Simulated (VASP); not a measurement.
# A VASP study of SiNi2 (r2SCAN + rVV10): structure first, properties next, part 3 of 7

Aim: relax SiNi2 with r2SCAN + rVV10, compute its properties on that cell and hold them against experiment. The start is a cell from a database of measured crystal structures.

VASP 6.6.1; r2SCAN with rVV10, spin-polarised from a ferromagnetic start; plane waves and PAW (Si, Ni).

So far. Step 2 (Relaxing cell and atoms (r2SCAN + rVV10)): It ends with a largest force of 0.007 eV/Å and a pressure of -0.06 GPa. The volume lies -2.7 % from that of the database's start, which holds the thermal and zero-point expansion of its experiment. The relaxed cell has a, b, c = 4.914, 3.696, 6.990 Å (conventional setting).

### Step 3. Second relaxation

The basis stayed that of the start cell while the cell moved. A rerun from the cell reached resets it; the error of the finite cutoff stays.

Contents of INCAR:

```
SYSTEM = SiNi2
PREC = Accurate
ENCUT = 400
EDIFF = 1E-06
NELM = 100
ISMEAR = 1
SIGMA = 0.2
LREAL = .FALSE.
ALGO = Normal
METAGGA = R2SCAN
LUSE_VDW = .TRUE.
IVDW_NL = 2
BPARAM = 11.95
CPARAM = 0.0093
LASPH = .TRUE.
NBANDS = 71
ISPIN = 2
MAGMOM = 0 0 0 0 1 1 1 1 1 1 1 1
LMAXMIX = 4
LORBIT = 11
LWAVE = .FALSE.
LCHARG = .FALSE.
KPAR = 8
IBRION = 2
NSW = 60
ISIF = 3
EDIFFG = -0.01
```

Contents of POSCAR:

```
SiNi2
1.0
    4.9138102917      0.0000000000      0.0000000000
    0.0000000000      3.6955417203      0.0000000000
    0.0000000000      0.0000000000      6.9903212908
Si Ni
4 8
Direct
    0.2910849520      0.7500000000      0.6139163752
    0.7089150480      0.2500000000      0.3860836248
    0.2089150480      0.2500000000      0.1139163752
    0.7910849520      0.7500000000      0.8860836248
    0.9568583292      0.7500000000      0.2067230870
    0.0431416708      0.2500000000      0.7932769130
    0.5431416708      0.2500000000      0.7067230870
    0.4568583292      0.7500000000      0.2932769130
    0.8291461180      0.7500000000      0.5601017576
    0.1708538820      0.2500000000      0.4398982424
    0.6708538820      0.2500000000      0.0601017576
    0.3291461180      0.7500000000      0.9398982424
```

Contents of KPOINTS:

```
Automatic mesh
0
Gamma
6 7 4
0 0 0
```

The projector-augmented-wave data sets are Si and Ni (PBE family, release 64).

The run is started by

```console
> mpirun -np 8 vasp_std
```

Output:

```text
[banner, memory and clock lines left out]
running    8 mpi-ranks, on    1 nodes
 distrk:  each k-point on    1 cores,    8 groups
 distr:  one band on    1 cores,    1 groups

 POSCAR found type information on POSCAR SiNi
 POSCAR found :  2 types and      12 ions
 [... a notice as in an earlier step ...]

 [... a notice as in an earlier step ...]

 [... a notice as in an earlier step ...]

 LDA part: xc-table for (None), standard interpolation
 POSCAR, INCAR and KPOINTS ok, starting setup
 FFT: planning ... GRIDC
 FFT: planning ... GRID_SOFT
 FFT: planning ... GRID
 WAVECAR not read
 entering main loop
       N       E                     dE             d eps       ncg     rms          rms(c)
Total rVV10 correction in eV:      2.1709371   111.2120476
Total rVV10 correction in eV:      2.1709371   111.2120476
Total rVV10 correction in eV:      2.1709371   111.2120476
Total rVV10 correction in eV:      2.1709371   111.2120476
Total rVV10 correction in eV:      2.1709371   111.2120476
Total rVV10 correction in eV:      2.1709371   111.2120476
Total rVV10 correction in eV:      2.1709371   111.2120476
Total rVV10 correction in eV:      2.1709371   111.2120476
DAV:   1     0.626094326130E+03    0.62609E+03   -0.34205E+04 13632   0.152E+03
DAV:   2    -0.741555643294E+02   -0.70025E+03   -0.65157E+03 13632   0.355E+02
DAV:   3    -0.152947552408E+03   -0.78792E+02   -0.71754E+02 14387   0.140E+02
DAV:   4    -0.155687463225E+03   -0.27399E+01   -0.27161E+01 15578   0.282E+01
DAV:   5    -0.155754452910E+03   -0.66990E-01   -0.66963E-01 16799   0.356E+00    0.371E+01
Total rVV10 correction in eV:      1.9862594   111.2120333
Total rVV10 correction in eV:      1.9862594   111.2120333
Total rVV10 correction in eV:      1.9862594   111.2120333
Total rVV10 correction in eV:      1.9862594   111.2120333
Total rVV10 correction in eV:      1.9862594   111.2120333
Total rVV10 correction in eV:      1.9862594   111.2120333
Total rVV10 correction in eV:      1.9862594   111.2120333
Total rVV10 correction in eV:      1.9862594   111.2120333
DAV:   6    -0.147658640770E+03    0.80958E+01   -0.12440E+02 15603   0.125E+02    0.342E+01
Total rVV10 correction in eV:      2.0654468   111.2120300
Total rVV10 correction in eV:      2.0654468   111.2120300
Total rVV10 correction in eV:      2.0654468   111.2120300
Total rVV10 correction in eV:      2.0654468   111.2120300
Total rVV10 correction in eV:      2.0654468   111.2120300
Total rVV10 correction in eV:      2.0654468   111.2120300
Total rVV10 correction in eV:      2.0654468   111.2120300
Total rVV10 correction in eV:      2.0654468   111.2120300
DAV:   7    -0.134530998888E+03    0.13128E+02   -0.34369E+01 15946   0.749E+01    0.969E+00
Total rVV10 correction in eV:      2.0595568   111.2120315
Total rVV10 correction in eV:      2.0595568   111.2120315
Total rVV10 correction in eV:      2.0595568   111.2120315
Total rVV10 correction in eV:      2.0595568   111.2120315
Total rVV10 correction in eV:      2.0595568   111.2120315
Total rVV10 correction in eV:      2.0595568   111.2120315
Total rVV10 correction in eV:      2.0595568   111.2120315
Total rVV10 correction in eV:      2.0595568   111.2120315
DAV:   8    -0.136523373188E+03   -0.19924E+01   -0.64950E+00 17790   0.516E+01    0.145E+01
Total rVV10 correction in eV:      2.0540177   111.2120319
Total rVV10 correction in eV:      2.0540177   111.2120319
Total rVV10 correction in eV:      2.0540177   111.2120319
Total rVV10 correction in eV:      2.0540177   111.2120319
Total rVV10 correction in eV:      2.0540177   111.2120319
Total rVV10 correction in eV:      2.0540177   111.2120319
Total rVV10 correction in eV:      2.0540177   111.2120319
Total rVV10 correction in eV:      2.0540177   111.2120319
DAV:   9    -0.135112624375E+03    0.14107E+01   -0.24628E+00 16634   0.446E+01    0.412E+00
Total rVV10 correction in eV:      2.0430369   111.2120317
Total rVV10 correction in eV:      2.0430369   111.2120317
Total rVV10 correction in eV:      2.0430369   111.2120317
Total rVV10 correction in eV:      2.0430369   111.2120317
Total rVV10 correction in eV:      2.0430369   111.2120317
Total rVV10 correction in eV:      2.0430369   111.2120317
Total rVV10 correction in eV:      2.0430369   111.2120317
Total rVV10 correction in eV:      2.0430369   111.2120317
DAV:  10    -0.135025758337E+03    0.86866E-01   -0.46581E-01 18685   0.874E+00    0.150E+00
Total rVV10 correction in eV:      2.0405783   111.2120317
Total rVV10 correction in eV:      2.0405783   111.2120317
Total rVV10 correction in eV:      2.0405783   111.2120317
Total rVV10 correction in eV:      2.0405783   111.2120317
Total rVV10 correction in eV:      2.0405783   111.2120317
Total rVV10 correction in eV:      2.0405783   111.2120317
Total rVV10 correction in eV:      2.0405783   111.2120317
Total rVV10 correction in eV:      2.0405783   111.2120317
DAV:  11    -0.135032377484E+03   -0.66191E-02   -0.14603E-01 16415   0.283E+00    0.442E-01
Total rVV10 correction in eV:      2.0398887   111.2120316
Total rVV10 correction in eV:      2.0398887   111.2120316
Total rVV10 correction in eV:      2.0398887   111.2120316
Total rVV10 correction in eV:      2.0398887   111.2120316
Total rVV10 correction in eV:      2.0398887   111.2120316
Total rVV10 correction in eV:      2.0398887   111.2120316
Total rVV10 correction in eV:      2.0398887   111.2120316
Total rVV10 correction in eV:      2.0398887   111.2120316
DAV:  12    -0.135034073873E+03   -0.16964E-02   -0.85914E-03 16941   0.551E-01    0.279E-01
Total rVV10 correction in eV:      2.0394784   111.2120316
Total rVV10 correction in eV:      2.0394784   111.2120316
Total rVV10 correction in eV:      2.0394784   111.2120316
Total rVV10 correction in eV:      2.0394784   111.2120316
Total rVV10 correction in eV:      2.0394784   111.2120316
Total rVV10 correction in eV:      2.0394784   111.2120316
Total rVV10 correction in eV:      2.0394784   111.2120316
Total rVV10 correction in eV:      2.0394784   111.2120316
DAV:  13    -0.135034268071E+03   -0.19420E-03   -0.78897E-04 16632   0.179E-01    0.149E-01
Total rVV10 correction in eV:      2.0393331   111.2120316
Total rVV10 correction in eV:      2.0393331   111.2120316
Total rVV10 correction in eV:      2.0393331   111.2120316
Total rVV10 correction in eV:      2.0393331   111.2120316
Total rVV10 correction in eV:      2.0393331   111.2120316
Total rVV10 correction in eV:      2.0393331   111.2120316
Total rVV10 correction in eV:      2.0393331   111.2120316
Total rVV10 correction in eV:      2.0393331   111.2120316
DAV:  14    -0.135034471933E+03   -0.20386E-03   -0.18161E-04 17902   0.858E-02    0.803E-02
Total rVV10 correction in eV:      2.0394835   111.2120316
[...]
Total rVV10 correction in eV:      2.0376818   111.2120318
Total rVV10 correction in eV:      2.0376818   111.2120318
Total rVV10 correction in eV:      2.0376818   111.2120318
Total rVV10 correction in eV:      2.0376818   111.2120318
Total rVV10 correction in eV:      2.0376818   111.2120318
Total rVV10 correction in eV:      2.0376818   111.2120318
Total rVV10 correction in eV:      2.0376818   111.2120318
Total rVV10 correction in eV:      2.0376818   111.2120318
DAV:   7    -0.135034545449E+03    0.44152E-05   -0.23271E-06 11272   0.901E-03    0.409E-03
Total rVV10 correction in eV:      2.0376903   111.2120318
Total rVV10 correction in eV:      2.0376903   111.2120318
Total rVV10 correction in eV:      2.0376903   111.2120318
Total rVV10 correction in eV:      2.0376903   111.2120318
Total rVV10 correction in eV:      2.0376903   111.2120318
Total rVV10 correction in eV:      2.0376903   111.2120318
Total rVV10 correction in eV:      2.0376903   111.2120318
Total rVV10 correction in eV:      2.0376903   111.2120318
DAV:   8    -0.135034544149E+03    0.12991E-05   -0.97381E-07  7726   0.129E-02    0.173E-03
Total rVV10 correction in eV:      2.0376901   111.2120318
Total rVV10 correction in eV:      2.0376901   111.2120318
Total rVV10 correction in eV:      2.0376901   111.2120318
Total rVV10 correction in eV:      2.0376901   111.2120318
Total rVV10 correction in eV:      2.0376901   111.2120318
Total rVV10 correction in eV:      2.0376901   111.2120318
Total rVV10 correction in eV:      2.0376901   111.2120318
Total rVV10 correction in eV:      2.0376901   111.2120318
DAV:   9    -0.135034543627E+03    0.52219E-06   -0.33170E-07  7614   0.676E-03
Total rVV10 correction in eV:      2.0376986   111.2120318
Total rVV10 correction in eV:      2.0376986   111.2120318
Total rVV10 correction in eV:      2.0376986   111.2120318
Total rVV10 correction in eV:      2.0376986   111.2120318
Total rVV10 correction in eV:      2.0376986   111.2120318
Total rVV10 correction in eV:      2.0376986   111.2120318
Total rVV10 correction in eV:      2.0376986   111.2120318
Total rVV10 correction in eV:      2.0376986   111.2120318
Total rVV10 correction in eV:      2.0376914   111.2120318
Total rVV10 correction in eV:      2.0376914   111.2120318
Total rVV10 correction in eV:      2.0376914   111.2120318
Total rVV10 correction in eV:      2.0376914   111.2120318
Total rVV10 correction in eV:      2.0376914   111.2120318
Total rVV10 correction in eV:      2.0376914   111.2120318
Total rVV10 correction in eV:      2.0376914   111.2120318
Total rVV10 correction in eV:      2.0376914   111.2120318
   2 F= -.13503454E+03 E0= -.13503003E+03  d E =-.424858E-04  mag=    -0.0000
[...]
3 F= -.13503459E+03 E0= -.13503007E+03  d E =-.864506E-04  mag=     0.0000
[...]
4 F= -.13503458E+03 E0= -.13503006E+03  d E =-.836768E-04  mag=     0.0000
[...]
5 F= -.13503459E+03 E0= -.13503007E+03  d E =-.863615E-04  mag=    -0.0000
[...]
6 F= -.13503459E+03 E0= -.13503007E+03  d E =-.898783E-04  mag=     0.0000
[...]
7 F= -.13503459E+03 E0= -.13503007E+03  d E =-.897700E-04  mag=    -0.0000
 curvature:  -0.18 expect dE=-0.737E-05 dE for cont linesearch -0.971E-08
 trial: gam= 0.12887 g(F)=  0.295E-04 g(S)=  0.114E-04 ort = 0.392E-05 (trialstep = 0.914E+00)
 search vector abs. value=  0.466E-04
 bond charge predicted
       N       E                     dE             d eps       ncg     rms          rms(c)
Total rVV10 correction in eV:      2.0384745   111.2120317
Total rVV10 correction in eV:      2.0384745   111.2120317
Total rVV10 correction in eV:      2.0384745   111.2120317
Total rVV10 correction in eV:      2.0384745   111.2120317
Total rVV10 correction in eV:      2.0384745   111.2120317
Total rVV10 correction in eV:      2.0384745   111.2120317
Total rVV10 correction in eV:      2.0384745   111.2120317
Total rVV10 correction in eV:      2.0384745   111.2120317
DAV:   1    -0.135034625185E+03   -0.34229E-04   -0.70536E-03 14346   0.307E-01    0.346E-02
Total rVV10 correction in eV:      2.0385968   111.2120320
Total rVV10 correction in eV:      2.0385968   111.2120320
Total rVV10 correction in eV:      2.0385968   111.2120320
Total rVV10 correction in eV:      2.0385968   111.2120320
Total rVV10 correction in eV:      2.0385968   111.2120320
Total rVV10 correction in eV:      2.0385968   111.2120320
Total rVV10 correction in eV:      2.0385968   111.2120320
Total rVV10 correction in eV:      2.0385968   111.2120320
DAV:   2    -0.135034629946E+03   -0.47610E-05   -0.13605E-04 19822   0.105E-01    0.225E-02
Total rVV10 correction in eV:      2.0385309   111.2120320
Total rVV10 correction in eV:      2.0385309   111.2120320
Total rVV10 correction in eV:      2.0385309   111.2120320
Total rVV10 correction in eV:      2.0385309   111.2120320
Total rVV10 correction in eV:      2.0385309   111.2120320
Total rVV10 correction in eV:      2.0385309   111.2120320
Total rVV10 correction in eV:      2.0385309   111.2120320
Total rVV10 correction in eV:      2.0385309   111.2120320
DAV:   3    -0.135034626103E+03    0.38431E-05   -0.29915E-05 14996   0.914E-02    0.199E-02
Total rVV10 correction in eV:      2.0385294   111.2120320
Total rVV10 correction in eV:      2.0385294   111.2120320
Total rVV10 correction in eV:      2.0385294   111.2120320
Total rVV10 correction in eV:      2.0385294   111.2120320
Total rVV10 correction in eV:      2.0385294   111.2120320
Total rVV10 correction in eV:      2.0385294   111.2120320
Total rVV10 correction in eV:      2.0385294   111.2120320
Total rVV10 correction in eV:      2.0385294   111.2120320
DAV:   4    -0.135034625088E+03    0.10150E-05   -0.14525E-05 15413   0.919E-02    0.162E-02
Total rVV10 correction in eV:      2.0385455   111.2120320
Total rVV10 correction in eV:      2.0385455   111.2120320
Total rVV10 correction in eV:      2.0385455   111.2120320
Total rVV10 correction in eV:      2.0385455   111.2120320
Total rVV10 correction in eV:      2.0385455   111.2120320
Total rVV10 correction in eV:      2.0385455   111.2120320
Total rVV10 correction in eV:      2.0385455   111.2120320
Total rVV10 correction in eV:      2.0385455   111.2120320
DAV:   5    -0.135034621710E+03    0.33783E-05   -0.26023E-06  9946   0.435E-02    0.181E-03
Total rVV10 correction in eV:      2.0385475   111.2120320
Total rVV10 correction in eV:      2.0385475   111.2120320
Total rVV10 correction in eV:      2.0385475   111.2120320
Total rVV10 correction in eV:      2.0385475   111.2120320
Total rVV10 correction in eV:      2.0385475   111.2120320
Total rVV10 correction in eV:      2.0385475   111.2120320
Total rVV10 correction in eV:      2.0385475   111.2120320
Total rVV10 correction in eV:      2.0385475   111.2120320
DAV:   6    -0.135034621964E+03   -0.25380E-06   -0.13221E-06  7306   0.643E-03
Total rVV10 correction in eV:      2.0385428   111.2120320
Total rVV10 correction in eV:      2.0385428   111.2120320
Total rVV10 correction in eV:      2.0385428   111.2120320
Total rVV10 correction in eV:      2.0385428   111.2120320
Total rVV10 correction in eV:      2.0385428   111.2120320
Total rVV10 correction in eV:      2.0385428   111.2120320
Total rVV10 correction in eV:      2.0385428   111.2120320
Total rVV10 correction in eV:      2.0385428   111.2120320
Total rVV10 correction in eV:      2.0385459   111.2120320
Total rVV10 correction in eV:      2.0385459   111.2120320
Total rVV10 correction in eV:      2.0385459   111.2120320
Total rVV10 correction in eV:      2.0385459   111.2120320
Total rVV10 correction in eV:      2.0385459   111.2120320
Total rVV10 correction in eV:      2.0385459   111.2120320
Total rVV10 correction in eV:      2.0385459   111.2120320
Total rVV10 correction in eV:      2.0385459   111.2120320
   8 F= -.13503462E+03 E0= -.13503011E+03  d E =-.310524E-04  mag=    -0.0000
 trial-energy change:   -0.000031  1 .order   -0.000031   -0.000038   -0.000024
 step:   2.5880(harm=  2.5880)  dis= 0.00138  next Energy=  -135.034644 (dE=-0.535E-04)
 reached required accuracy - stopping structural energy minimisation
```

It took 12 min on 8 MPI ranks of Intel Xeon Platinum 8488C (Sapphire Rapids), shared host; peak memory 5.6 GiB.

(Continued in part 4 of 7.)

[Lines on the potential files, build, host, timing and source positions are cut from VASP's logs without a mark.]

[Logs are printed without paths, hosts, clocks, repeated set-up lines and the standing remarks that a program may print on its own settings, such as how far it seeks lower states.]

[Hosts, paths, dates, database ids (printed as entryN), source tags and the programs' standing remarks are cut or masked in the printed files.]

[A measured line is paired with the nearest computed mode of its activity, which favours agreement.]

[In band tables of VASP the shares of atoms and orbitals are scaled to a sum of 1 inside the atoms' spheres.]
